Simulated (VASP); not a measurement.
# Al16BN15 (a cell with a defect) in VASP: further runs, part 2 of 3

VASP 6.6.1. The steps go on from the part before.

## 3. Single point, PBE

INCAR reads:

```
SYSTEM = Al16BN15
  PREC = Accurate
  ENCUT = 520
  EDIFF = 1E-6
  ISMEAR = 0
  SIGMA = 0.01
  LREAL = Auto
  LASPH = .True.
  NELM = 120
  ALGO = Normal
  ISIF = 2
  LWAVE = .False.
  LCHARG = .False.
  GGA = PE
  NBANDS = 85
  NELECT = 128.0
  GGA_COMPAT = .False.
  ISYM = -1
```

KPOINTS reads:

```
explicit points
1
Reciprocal
  0.25000000   0.25000000   0.25000000 1
```

POSCAR reads:

```
Al16BN15
1.0
    6.2595139128      0.0000000578      0.0000000000
   -3.1297570064      5.4208980350      0.0000000000
    0.0000000000      0.0000000000     10.0348065929
Al N B
16 15 1
Direct
    0.3352000477      0.1657072117      0.2532892101
    0.1668961786      0.3339913431      0.4972875322
    0.3328138551      0.1679565152      0.7520796772
    0.1665666966      0.3343157339      1.0041554322
    0.3354027946      0.6714137999      0.2524966570
    0.1687465542      0.8357979548      0.5024839916
    0.3325993240      0.6669430718      0.7524531019
    0.1629649366      0.8326903091      0.9962719337
    0.8294437756      0.1655733632      0.2524210214
    0.6652500906      0.3322557590      0.5024571507
    0.8339497258      0.1683853055      0.7525290842
    0.6679911318      0.3378930845      0.9962820629
    0.8329796230      0.6678772215      0.2544724414
    0.6634366571      0.8375080317      0.5022762004
    0.8326510216      0.6682710728      0.7272801017
    0.6674884003      0.8333871594      0.9965106508
    0.3330320333      0.1680958374      0.4416246716
    0.1679348805      0.3330203199      0.1924750480
    0.3299963058      0.1705464981      0.9405110507
    0.1674247414      0.3332332478      0.6903879111
    0.3326048318      0.6718325414      0.4408111708
    0.1717741764      0.8349271642      0.1828967523
    0.3294916112      0.6645984814      0.9408972591
    0.1789022512      0.8389176740      0.6977311465
    0.8290621860      0.1682914537      0.4407185593
    0.6659664604      0.3293518216      0.1828948945
    0.8361448874      0.1714661588      0.9410178293
    0.6618822685      0.3219303859      0.6977834386
    0.6657822647      0.8349479910      0.1831587275
    0.8313486418      0.6694670956      0.9321674057
    0.6613948675      0.8397237969      0.6973937347
    0.8312953900      0.6697541407      0.4485146955
```

Potentials or basis: VASP PAW PBE potentials, release 64 (Al, N, B).

Run with:

```sh
cat potpaw_PBE.64/Al/POTCAR potpaw_PBE.64/N/POTCAR potpaw_PBE.64/B/POTCAR > POTCAR
mpirun -np 1 vasp_std > vasp.out
```

OUTCAR:

```text
SYSTEM = Al16BN15
   PREC = Accurate
   ENCUT = 520
   EDIFF = 1E-6
   ISMEAR = 0
   LREAL = Auto
   LASPH = .True.
   NELM = 120
   ISIF = 2
   GGA = PE
   NELECT = 128.0
   ISYM = -1

 ion  position               nearest neighbor table
   1  0.335  0.166  0.253-  17 1.89  18 1.91  26 1.93  22 1.93   2 3.05   6 3.07  10 3.07   9 3.09
                             5 3.09   4 3.10  13 3.13  13 3.13  12 3.15   8 3.15   5 3.16   9 3.17
   2  0.167  0.334  0.497-  17 1.88  21 1.92  25 1.92  20 1.94   1 3.05   5 3.06   9 3.06   6 3.12
                            10 3.13   3 3.13  14 3.13  14 3.13   7 3.13  11 3.13  10 3.14   6 3.14
   3  0.333  0.168  0.752-  28 1.87  24 1.87  19 1.89  20 1.90  12 3.05   8 3.05   6 3.08  10 3.09
                             4 3.11  11 3.12   7 3.12   2 3.13   7 3.14  11 3.14  15 3.14  15 3.14
   4  0.167  0.334  0.004-  19 1.89  18 1.89  23 1.90  27 1.90   9 3.09   5 3.09   1 3.10  11 3.10
                             7 3.10   3 3.11  12 3.13   8 3.13  16 3.13  16 3.13   8 3.13  12 3.13
   5  0.335  0.671  0.252-  21 1.89  22 1.91  29 1.92  18 1.93   2 3.06  14 3.07   6 3.08   4 3.09
                             9 3.09   1 3.09  13 3.13  13 3.13  16 3.14   8 3.14   1 3.16   9 3.17
   6  0.169  0.836  0.502-  21 1.88  17 1.90  32 1.91  24 1.96  15 2.90   1 3.07  13 3.08   5 3.08
[... 285 lines left out ...]
     75      13.0907      0.00000
     76      13.1038      0.00000
 [bands above 76 left out]

------------------------ aborting loop because EDIFF is reached ----------------------------------------

  FORCE on cell =-STRESS in cart. coord.  units (eV):
  Direction    XX          YY          ZZ          XY          YZ          ZX
  --------------------------------------------------------------------------------------
  -------------------------------------------------------------------------------------
  Total       33.9812246     23.3330648     33.0722972     -9.2156563      0.4534771      0.1349168
  in kB      159.8927426    109.7896783    155.6159425    -43.3626680      2.1337574      0.6348277
  external PRESSURE =     141.7661212 kB  Pullay stress =       0.0000000 kB

 VOLUME and BASIS-vectors are now :
 -----------------------------------------------------------------------------
  energy-cutoff  :      520.00
  volume of cell :      340.50
      direct lattice vectors                 reciprocal lattice vectors
     6.259513913  0.000000058  0.000000000     0.159756813  0.092235641  0.000000000
    -3.129757006  5.420898035  0.000000000    -0.000000002  0.184471279  0.000000000
     0.000000000  0.000000000 10.034806593     0.000000000  0.000000000  0.099653141

 POSITION                                       TOTAL-FORCE (eV/Angst)
 -----------------------------------------------------------------------------------
      1.57957      0.89828      2.54171         0.005946     -0.002367     -0.000005
     -0.00062      1.81053      4.99018         0.001197      0.000099      0.007153
      1.55759      0.91048      7.54697         0.003918      0.000960      0.002086
     -0.00370      1.81229      0.04170         0.000370     -0.000138     -0.000516
     -0.00190      3.63967      2.53376         0.002380      0.005488      0.003007
     -1.55957      4.53078      5.04233         0.010088      0.004396      0.001554
[... 24 lines left out ...]
      1.51188      4.55206      6.99821         0.000412     -0.001501     -0.005552
      3.10734      3.63067      4.50076        -0.002027     -0.000064      0.002589
 -----------------------------------------------------------------------------------
    total drift:                               -0.009440      0.010401      0.008669

  FREE ENERGIE OF THE ION-ELECTRON SYSTEM (eV)
  ---------------------------------------------------
  free  energy   TOTEN  =      -216.9169305038 eV

  energy  without entropy=     -216.9169305038  energy(sigma->0) =     -216.91693050
```

OSZICAR:

```text
N       E                     dE             d eps       ncg     rms          rms(c)
DAV:   1     0.540872024727E+03    0.54087E+03   -0.59511E+04   170   0.136E+03
DAV:   2    -0.205578369415E+03   -0.74645E+03   -0.72333E+03   215   0.267E+02
DAV:   3    -0.255847430609E+03   -0.50269E+02   -0.49975E+02   204   0.749E+01
DAV:   4    -0.256582336628E+03   -0.73491E+00   -0.73269E+00   204   0.971E+00
DAV:   5    -0.256597341184E+03   -0.15005E-01   -0.14989E-01   212   0.137E+00    0.341E+01
DAV:   6    -0.217479884145E+03    0.39117E+02   -0.15893E+02   196   0.354E+01    0.120E+01
DAV:   7    -0.217092218461E+03    0.38767E+00   -0.54335E+00   204   0.748E+00    0.784E+00
DAV:   8    -0.216921147486E+03    0.17107E+00   -0.69581E-01   212   0.352E+00    0.159E+00
DAV:   9    -0.216916235678E+03    0.49118E-02   -0.17745E-01   204   0.147E+00    0.684E-01
DAV:  10    -0.216915958429E+03    0.27725E-03   -0.99876E-03   204   0.424E-01    0.413E-01
DAV:  11    -0.216917000351E+03   -0.10419E-02   -0.70757E-03   204   0.296E-01    0.135E-01
DAV:  12    -0.216916836310E+03    0.16404E-03   -0.70246E-04   244   0.178E-01    0.550E-02
DAV:  13    -0.216916936915E+03   -0.10061E-03   -0.79339E-04   204   0.109E-01    0.317E-02
DAV:  14    -0.216916931432E+03    0.54833E-05   -0.64265E-05   204   0.346E-02    0.192E-02
DAV:  15    -0.216916930364E+03    0.10684E-05   -0.59035E-05   204   0.244E-02    0.109E-02
DAV:  16    -0.216916930504E+03   -0.14022E-06   -0.29157E-06   156   0.119E-02
   1 F= -.21691693E+03 E0= -.21691693E+03  d E =-.117263E-12
```

stdout:

```text
POSCAR found type information on POSCAR AlN B
 POSCAR found :  3 types and      32 ions
 scaLAPACK will be used
 LDA part: xc-table for (Slater+PW92), standard interpolation
 POSCAR, INCAR and KPOINTS ok, starting setup
 FFT: planning ... GRIDC
 FFT: planning ... GRID_SOFT
 FFT: planning ... GRID
 WAVECAR not read
 entering main loop
 the old and the new charge density differ
 old charge density:   126.00000 new  128.00000
    0.341E+01
```

It took 74 s on 1 thread of AMD EPYC 7R13 (Zen 3), shared host; peak memory 0.39 GiB.

What came out:

```yaml
Free_energy: -216.9169 eV
Largest_force: 0.016 eV/Å
```

Forces on the atoms (eV/Å):
```
Al   0.006 -0.002  0.000
Al   0.001  0.000  0.007
Al   0.004  0.001  0.002
Al   0.000  0.000 -0.001
Al   0.002  0.005  0.003
Al   0.010  0.004  0.002
Al  -0.001  0.003 -0.001
Al  -0.007  0.001  0.002
Al   0.000 -0.004  0.002
Al   0.001 -0.014  0.005
Al  -0.005  0.001  0.001
Al  -0.004  0.007  0.001
Al   0.004  0.000 -0.010
Al  -0.010  0.007  0.010
Al   0.000 -0.001 -0.003
Al   0.006  0.001 -0.005
N    0.003 -0.002  0.005
N   -0.001  0.000 -0.003
N   -0.002  0.001 -0.002
N    0.000  0.001 -0.001
N   -0.003  0.003  0.003
N   -0.003 -0.001  0.000
N    0.002 -0.005 -0.004
N   -0.002 -0.003 -0.006
N   -0.005 -0.001  0.004
N    0.000 -0.001  0.001
N    0.004 -0.001 -0.003
N   -0.001  0.003 -0.007
N    0.002 -0.002  0.002
N    0.000 -0.002  0.000
N    0.000 -0.002 -0.006
B   -0.002  0.000  0.003
```

Caveat: the cell carries a net charge on a neutralising background, which shifts energy and pressure; the cell is charged against a uniform background, so pressure and absolute levels hang on convention.

## 4. Single point, HSE06

POSCAR is that of step 3.

INCAR.step1 reads:

```
SYSTEM = Al16BN15
ALGO = Normal
EDIFF = 1E-5
ENCUT = 520
GGA = PE
GGA_COMPAT = .FALSE.
ISIF = 2
ISMEAR = -1
ISYM = -1
LASPH = .TRUE.
LCHARG = .FALSE.
LREAL = Auto
LWAVE = .TRUE.
NBANDS = 85
NELECT = 128.0
NELM = 120
PREC = Accurate
SIGMA = 0.01
```

INCAR.step2 reads:

```
SYSTEM = Al16BN15
ALGO = Normal
EDIFF = 1E-6
ENCUT = 520
GGA = PE
GGA_COMPAT = .FALSE.
HFSCREEN = 0.2079
ISIF = 2
ISMEAR = -1
ISTART = 1
ISYM = -1
LASPH = .TRUE.
LCHARG = .FALSE.
LHFCALC = .TRUE.
LREAL = Auto
LWAVE = .FALSE.
NBANDS = 85
NELECT = 128.0
NELM = 120
PREC = Accurate
PRECFOCK = Fast
SIGMA = 0.01
```

KPOINTS is that of step 3.

Run with:

```sh
cat potpaw_PBE.64/Al/POTCAR potpaw_PBE.64/N/POTCAR potpaw_PBE.64/B/POTCAR > POTCAR
cp INCAR.step1 INCAR
mpirun -np 1 vasp_std > vasp.out
cp INCAR.step2 INCAR
mpirun -np 1 vasp_std > vasp.out
```

Run time: 4.7 min. Hardware: 1 thread of AMD EPYC 7R13 (Zen 3), shared host; peak memory 0.56 GiB.

The run converged. Its results:

```yaml
Free_energy: -258.1292 eV
Largest_force: 0.071 eV/Å
```

Forces on the atoms (eV/Å):
```
Al  -0.001  0.002  0.022
Al   0.011 -0.006  0.010
Al   0.021 -0.009  0.006
Al   0.006 -0.004  0.019
Al  -0.009  0.007  0.029
Al   0.065  0.025 -0.005
Al  -0.011  0.032  0.001
Al  -0.002 -0.002  0.049
Al  -0.007  0.005  0.028
Al   0.010 -0.071 -0.001
Al  -0.035 -0.006  0.004
Al   0.002  0.004  0.049
Al   0.001  0.002 -0.060
Al  -0.052  0.031  0.005
Al  -0.007  0.003  0.050
Al   0.018 -0.007  0.039
N    0.003 -0.003 -0.021
N    0.004 -0.003 -0.056
N   -0.001  0.002 -0.029
N    0.006 -0.001  0.028
N   -0.007  0.017 -0.020
N    0.009  0.003 -0.038
N   -0.003  0.013 -0.032
N   -0.009 -0.018 -0.001
N   -0.019 -0.004 -0.018
N    0.004 -0.015 -0.038
N   -0.012 -0.006 -0.033
N    0.007  0.017 -0.004
N   -0.004  0.002 -0.039
N   -0.004  0.001  0.064
N    0.018 -0.012  0.004
B   -0.005  0.001 -0.013
```

Levels at points of the mesh, in eV from the Fermi level:
```
           k point  band 60  band 61  band 62  band 63  band 64  band 65  band 66  band 67  band 68  band 69
(0.25, 0.25, 0.25)    -3.33    -3.08    -0.82    -0.54    -0.31     4.08     4.77     4.90     4.98     5.15
```

Caveat: the cell carries a net charge on a neutralising background, which shifts energy and pressure; the cell is charged against a uniform background, so pressure and absolute levels hang on convention; the PAW data sets were made with another functional, which shifts forces and pressure a little.

(Continued in part 3 of 3.)
